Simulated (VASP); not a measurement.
# GaAs (F-43m) in VASP: a series of runs

The runs below take GaAs through xc static, with LDA (VWN5).

Everything below comes from runs of VASP 6.6.1. Logs are shortened: lines on timing, memory, paths and dates and some standing lists are left out, and cuts for length are marked.

**1. The undisturbed crystal**

Symmetry: F-43m, No. 216, cubic system. The conventional cell has a = 5.654 Å, b = 5.654 Å, c = 5.654 Å, α = 90.00°, β = 90.00°, γ = 90.00°. As (site symmetry -43m) has 4 Ga at 2.45 Å as nearest neighbours. Around Ga (site symmetry -43m) lie 4 As at 2.45 Å.

**2. Xc static, LDA (VWN5) (k mesh = 3 x 3 x 3; last atom moved by 0.05 Å along a1+a2+a3)**

POSCAR.step1

```
GaAs
1.0
    0.0000000000      2.8548404342      2.8548404342
    2.8548404342      0.0000000000      2.8548404342
    2.8548404342      2.8548404342      0.0000000000
As Ga
1 1
Direct
    0.7500000000      0.7500000000      0.7500000000
    0.0000000000      0.0000000000      0.0000000000
```

POSCAR.step2

```
GaAs
1.0
    0.0000000000      2.8268500000      2.8268500000
    2.8268500000      0.0000000000      2.8268500000
    2.8268500000      2.8268500000      0.0000000000
As Ga
1 1
Direct
    0.7500000000      0.7500000000      0.7500000000
    0.0051059500      0.0051059500      0.0051059500
```

INCAR

```
SYSTEM = GaAs
PREC = Accurate
ENCUT = 520
EDIFF = 1E-7
ISMEAR = 0
SIGMA = 0.02
LREAL = .False.
LASPH = .True.
GGA_COMPAT = .False.
ALGO = Normal
NELM = 150
ISIF = 2
LWAVE = .False.
LCHARG = .False.
GGA = VW
NBANDS = 16
KPAR = 2
```

KPOINTS

```
Automatic mesh
0
Gamma
  3 3 3
  0 0 0
```

Potentials or basis: VASP PAW LDA potentials, release 64 (As, Ga_d).

Run with:

```sh
$ cat potpaw_LDA.64/As/POTCAR potpaw_LDA.64/Ga_d/POTCAR > POTCAR
$ cp POSCAR.step1 POSCAR
$ mpirun -np 2 vasp_std > vasp.out
$ rm WAVECAR CHG
$ cp POSCAR.step2 POSCAR
$ mpirun -np 2 vasp_std > vasp.out
```

OUTCAR:

```text
SYSTEM = GaAs
   PREC = Accurate
   ENCUT = 520
   EDIFF = 1E-7
   ISMEAR = 0
   LREAL = .False.
   LASPH = .True.
   NELM = 150
   ISIF = 2
   GGA = VW

 Found      6 irreducible k-points:

 Following reciprocal coordinates:
            Coordinates               Weight
  0.000000  0.000000  0.000000      1.000000
  0.333333  0.000000  0.000000      6.000000
  0.333333  0.333333  0.333333      2.000000
  0.333333  0.333333  0.000000      6.000000
 -0.333333  0.333333  0.000000      6.000000
  0.333333  0.333333 -0.333333      6.000000
   k-points           NKPTS =      6   k-points in BZ     NKDIM =      6   number of bands    NBANDS=     16
   number of dos      NEDOS =    301   number of ions     NIONS =      2
   total plane-waves  NPLWV =  27000
   dimension x,y,z NGX =    30 NGY =   30 NGZ =   30
   dimension x,y,z NGXF=    60 NGYF=   60 NGZF=   60
   ions per type =               1   1
   NGX,Y,Z   is equivalent  to a cutoff of  12.48, 12.48, 12.48 a.u.
   NGXF,Y,Z  is equivalent  to a cutoff of  24.95, 24.95, 24.95 a.u.
 SYSTEM =  GaAs
   PREC   = accura    normal or accurate (medium, high low for compatibility)
   ISTART =      0    job   : 0-new  1-cont  2-samecut
   ICHARG =      2    charge: 1-file 2-atom 10-const
   ISPIN  =      1    spin polarized calculation?
   LNONCOLLINEAR =      F non collinear calculations
   LSORBIT =      F    spin-orbit coupling
   LASPH  =      T    aspherical Exc in radial PAW
   ENCUT  =  520.0 eV  38.22 Ry    6.18 a.u.   7.43  7.43  7.43*2*pi/ulx,y,z
   NELM   =    150;   NELMIN=  2; NELMDL= -5     # of ELM steps
   EDIFF  = 0.1E-06   stopping-criterion for ELM
   LREAL  =      F    real-space projection
   EDIFFG = 0.1E-05   stopping-criterion for IOM
   NSW    =      0    number of steps for IOM
   IBRION =     -1    ionic relax: 0-MD 1-quasi-New 2-CG
   NFREE  =      0    steps in history (QN), initial steepest desc. (CG)
   ISIF   =      2    stress and relaxation
   ISYM   =      2    0-nonsym 1-usesym 2-fastsym
   POTIM  = 0.5000    time-step for ionic-motion
   TEBEG  =    0.0;   TEEND  =   0.0 temperature during run

   SCALEE = 1.0000    scale energy and forces
   PSTRESS=    0.0 pullay stress
   NELECT =      18.0000    total number of electrons
   NUPDOWN=      -1.0000    fix difference up-down
   EMIN   =  10.00;   EMAX   =-10.00  energy-range for DOS
   EFERMI =   0.00;   METHOD = LEGACY
   ISMEAR =     0;   SIGMA  =   0.02  broadening in eV -4-tet -1-fermi 0-gaus
   EFERMI_NEDOS =   21; number of points for ismear=-14 and -15
   IALGO  =     38    algorithm
   IMIX   =      4    mixing-type and parameters
     AMIX     =   0.40;   BMIX     =  1.00
     AMIX_MAG =   1.60;   BMIX_MAG =  1.00
  volume/ion in A,a.u.               =      22.59       152.44
  Fermi-wavevector in a.u.,A,eV,Ry     =   1.204628  2.276417 19.743799  1.451128
  Thomas-Fermi vector in A             =   2.340347
   LORBIT       =      0    0 simple, 1 ext, 2 COOP (PROOUT), +10 PAW based schemes
   GGA     = VW    functional components
   LHFCALC =     F    Hartree Fock is set to
   AEXX    =    0.0000 exact exchange contribution
   IVDW    =     0    specifies the selected vdW correction
   LEPSILON=     F    determine dielectric tensor
   LRPA    =     F    only Hartree local field effects (RPA)

   CSHIFT  =0.1000    complex shift for real part using Kramers Kronig

   OMEGAMAX=  -1.0    maximum frequency
 non-spin polarized calculation
 Gauss-broadening in eV      SIGMA  =   0.02
  energy-cutoff  :      520.00
  volume of cell :       45.18
 maximum number of plane-waves:      1243
 NGX is ok and might be reduce to    30
   NGX = 15   NGY = 15   NGZ = 15

 number of electron      18.0000002 magnetization

 Free energy of the ion-electron system (eV)
  ---------------------------------------------------
  ext. energy  EPLUGINS =         0.00000000
  ---------------------------------------------------
  free energy    TOTEN  =        -8.90965350 eV

  energy without entropy =       -8.90960115  energy(sigma->0) =       -8.90962733

 E-fermi :   4.1244     XC(G=0):  -9.8658

 val. band max:        4.0911307190   @ k =   0.0000   0.0000   0.0000
 cond. band min:       4.1577100986   @ k =   0.0000   0.0000   0.0000
 fundamental gap:      0.0665793796
 Fermi energy:         4.1244204086

 k-point     1 :       0.0000    0.0000    0.0000
  band No.  band energies     occupation
      1     -11.1781      2.00000
      2     -11.1781      2.00000
      3     -11.1736      2.00000
      4     -11.1022      2.00000
      5     -11.1022      2.00000
      6      -8.8792      2.00000
[... 8 lines left out ...]
     15      14.0209      0.00000
     16      14.0209      0.00000

 k-point     2 :       0.3333    0.0000    0.0000
  band No.  band energies     occupation
      1     -11.2322      2.00000
      2     -11.1619      2.00000
      3     -11.1583      2.00000
      4     -11.1007      2.00000
      5     -11.1003      2.00000
      6      -7.7211      2.00000
[... 8 lines left out ...]
     15      13.3880      0.00000
     16      13.5119      0.00000

 k-point     3 :       0.3333    0.3333    0.3333
  band No.  band energies     occupation
      1     -11.2301      2.00000
      2     -11.1638      2.00000
      3     -11.1638      2.00000
      4     -11.1007      2.00000
      5     -11.1007      2.00000
      6      -7.7562      2.00000
[... 8 lines left out ...]
     15      13.5700      0.00000
     16      13.5700      0.00000

 k-point     4 :       0.3333    0.3333    0.0000
  band No.  band energies     occupation
      1     -11.2571      2.00000
      2     -11.1428      2.00000
      3     -11.1393      2.00000
      4     -11.1200      2.00000
      5     -11.0929      2.00000
      6      -7.3154      2.00000
[... 8 lines left out ...]
     15      15.7916      0.00000
     16      16.6877      0.00000

 k-point     5 :      -0.3333    0.3333    0.0000
  band No.  band energies     occupation
      1     -11.2600      2.00000
      2     -11.1483      2.00000
      3     -11.1382      2.00000
      4     -11.1100      2.00000
      5     -11.0992      2.00000
      6      -6.5257      2.00000
[... 8 lines left out ...]
     15      13.5269      0.00000
     16      17.9742      0.00000

 k-point     6 :       0.3333    0.3333   -0.3333
  band No.  band energies     occupation
      1     -11.2604      2.00000
      2     -11.1468      2.00000
      3     -11.1420      2.00000
      4     -11.1102      2.00000
      5     -11.0989      2.00000
      6      -6.5679      2.00000
[... 8 lines left out ...]
     15      13.4451      0.00000
     16      17.8853      0.00000

------------------------ aborting loop because EDIFF is reached ----------------------------------------

  FORCE on cell =-STRESS in cart. coord.  units (eV):
  Direction    XX          YY          ZZ          XY          YZ          ZX
  --------------------------------------------------------------------------------------
  -------------------------------------------------------------------------------------
  Total       -0.1714060     -0.1714060     -0.1714060     -0.1405975     -0.1405975     -0.1405975
  in kB       -6.0785276     -6.0785276     -6.0785276     -4.9859713     -4.9859713     -4.9859713
  external PRESSURE =      -6.0785276 kB  Pullay stress =       0.0000000 kB

 VOLUME and BASIS-vectors are now :
 -----------------------------------------------------------------------------
  energy-cutoff  :      520.00
  volume of cell :       45.18
      direct lattice vectors                 reciprocal lattice vectors
     0.000000000  2.826850000  2.826850000    -0.176875321  0.176875321  0.176875321
     2.826850000  0.000000000  2.826850000     0.176875321 -0.176875321  0.176875321
     2.826850000  2.826850000  0.000000000     0.176875321  0.176875321 -0.176875321

 POSITION                                       TOTAL-FORCE (eV/Angst)
 -----------------------------------------------------------------------------------
      4.24027      4.24027      4.24027         0.248270      0.248270      0.248270
      0.02887      0.02887      0.02887        -0.248270     -0.248270     -0.248270
 -----------------------------------------------------------------------------------
    total drift:                               -0.000069     -0.000069     -0.000069

  FREE ENERGIE OF THE ION-ELECTRON SYSTEM (eV)
  ---------------------------------------------------
  free  energy   TOTEN  =        -8.9096535012 eV

  energy  without entropy=       -8.9096011527  energy(sigma->0) =       -8.90962733
```

It took 6.1 s on 2 MPI ranks of Intel Xeon 6975P-C (Granite Rapids), shared host; peak memory 0.13 GiB.

These settings aren't checked as converged: the numbers below hold their error.

Results:

| Item | Value |
| --- | --- |
| Free energy | -8.9097 eV |
| Pressure | -0.6 GPa |
| Largest force | 0.430 eV/Å |
| Band gap on the k mesh | 0.07 eV, direct |

Caveat: the k mesh is coarse (spacing up to 0.64 Å⁻¹), so the values aren't converged.

**3. Xc static, LDA (VWN5) (k mesh = 4 x 4 x 4; last atom moved by 0.05 Å along a1+a2+a3)**

POSCAR.step1 is that of step 2.

POSCAR.step2 is that of step 2.

INCAR is that of step 2.

KPOINTS

```
Automatic mesh
0
Gamma
  4 4 4
  0 0 0
```

Potentials or basis: VASP PAW LDA potentials, release 64 (As, Ga_d).

Run with:

```sh
$ cat potpaw_LDA.64/As/POTCAR potpaw_LDA.64/Ga_d/POTCAR > POTCAR
$ cp POSCAR.step1 POSCAR
$ mpirun -np 2 vasp_std > vasp.out
$ rm WAVECAR CHG
$ cp POSCAR.step2 POSCAR
$ mpirun -np 2 vasp_std > vasp.out
```

OUTCAR:

```text
SYSTEM = GaAs
   PREC = Accurate
   ENCUT = 520
   EDIFF = 1E-7
   ISMEAR = 0
   LREAL = .False.
   LASPH = .True.
   NELM = 150
   ISIF = 2
   GGA = VW

 Found     13 irreducible k-points:

 Following reciprocal coordinates:
            Coordinates               Weight
  0.000000  0.000000  0.000000      1.000000
  0.250000  0.000000  0.000000      6.000000
  0.250000  0.250000  0.250000      2.000000
  0.500000  0.000000  0.000000      3.000000
  0.500000  0.500000  0.500000      1.000000
  0.250000  0.250000  0.000000      6.000000
   k-points           NKPTS =     13   k-points in BZ     NKDIM =     13   number of bands    NBANDS=     16
   number of dos      NEDOS =    301   number of ions     NIONS =      2
   total plane-waves  NPLWV =  27000
   dimension x,y,z NGX =    30 NGY =   30 NGZ =   30
   dimension x,y,z NGXF=    60 NGYF=   60 NGZF=   60
   ions per type =               1   1
   NGX,Y,Z   is equivalent  to a cutoff of  12.48, 12.48, 12.48 a.u.
   NGXF,Y,Z  is equivalent  to a cutoff of  24.95, 24.95, 24.95 a.u.
 SYSTEM =  GaAs
   PREC   = accura    normal or accurate (medium, high low for compatibility)
   ISTART =      0    job   : 0-new  1-cont  2-samecut
   ICHARG =      2    charge: 1-file 2-atom 10-const
   ISPIN  =      1    spin polarized calculation?
   LNONCOLLINEAR =      F non collinear calculations
   LSORBIT =      F    spin-orbit coupling
   LASPH  =      T    aspherical Exc in radial PAW
   ENCUT  =  520.0 eV  38.22 Ry    6.18 a.u.   7.43  7.43  7.43*2*pi/ulx,y,z
   NELM   =    150;   NELMIN=  2; NELMDL= -5     # of ELM steps
[... 59 lines left out ...]
 cond. band min:       4.1064172522   @ k =   0.0000   0.0000   0.0000
 fundamental gap:      0.0949354366
 Fermi energy:         4.0589495296

 k-point     1 :       0.0000    0.0000    0.0000
  band No.  band energies     occupation
      1     -11.1718      2.00000
      2     -11.1718      2.00000
      3     -11.1654      2.00000
      4     -11.0929      2.00000
      5     -11.0929      2.00000
      6      -8.9484      2.00000
[... 91 lines left out ...]
      3     -11.1433      2.00000
      4     -11.1041      2.00000
      5     -11.0866      2.00000
      6      -8.0236      2.00000
[... 8 lines left out ...]
     15      14.9942      0.00000
     16      15.0052      0.00000

 [... further k-points ...]
[... 5 lines left out ...]
  --------------------------------------------------------------------------------------
  -------------------------------------------------------------------------------------
  Total       -0.4302770     -0.4302770     -0.4302770     -0.1553994     -0.1553994     -0.1553994
  in kB      -15.2588031    -15.2588031    -15.2588031     -5.5108896     -5.5108896     -5.5108896
  external PRESSURE =     -15.2588031 kB  Pullay stress =       0.0000000 kB

 VOLUME and BASIS-vectors are now :
 -----------------------------------------------------------------------------
  energy-cutoff  :      520.00
  volume of cell :       45.18
      direct lattice vectors                 reciprocal lattice vectors
     0.000000000  2.826850000  2.826850000    -0.176875321  0.176875321  0.176875321
     2.826850000  0.000000000  2.826850000     0.176875321 -0.176875321  0.176875321
     2.826850000  2.826850000  0.000000000     0.176875321  0.176875321 -0.176875321

 POSITION                                       TOTAL-FORCE (eV/Angst)
 -----------------------------------------------------------------------------------
      4.24027      4.24027      4.24027         0.244389      0.244389      0.244389
      0.02887      0.02887      0.02887        -0.244389     -0.244389     -0.244389
 -----------------------------------------------------------------------------------
    total drift:                               -0.000064     -0.000064     -0.000064

  FREE ENERGIE OF THE ION-ELECTRON SYSTEM (eV)
  ---------------------------------------------------
  free  energy   TOTEN  =        -9.3356243730 eV

  energy  without entropy=       -9.3356231114  energy(sigma->0) =       -9.33562374
```

It took 8.7 s on 2 MPI ranks of Intel Xeon 6975P-C (Granite Rapids), shared host; peak memory 0.13 GiB.

These settings aren't checked as converged: the numbers below hold their error.

Results:

```yaml
Free_energy: -9.3356 eV
Pressure: -1.5 GPa
Largest_force: 0.423 eV/Å
Band_gap_on_the_k_mesh: 0.09 eV, direct
```

Caveat: the k mesh is coarse (spacing up to 0.48 Å⁻¹), so the values aren't converged.

[end of part 1 of 2]
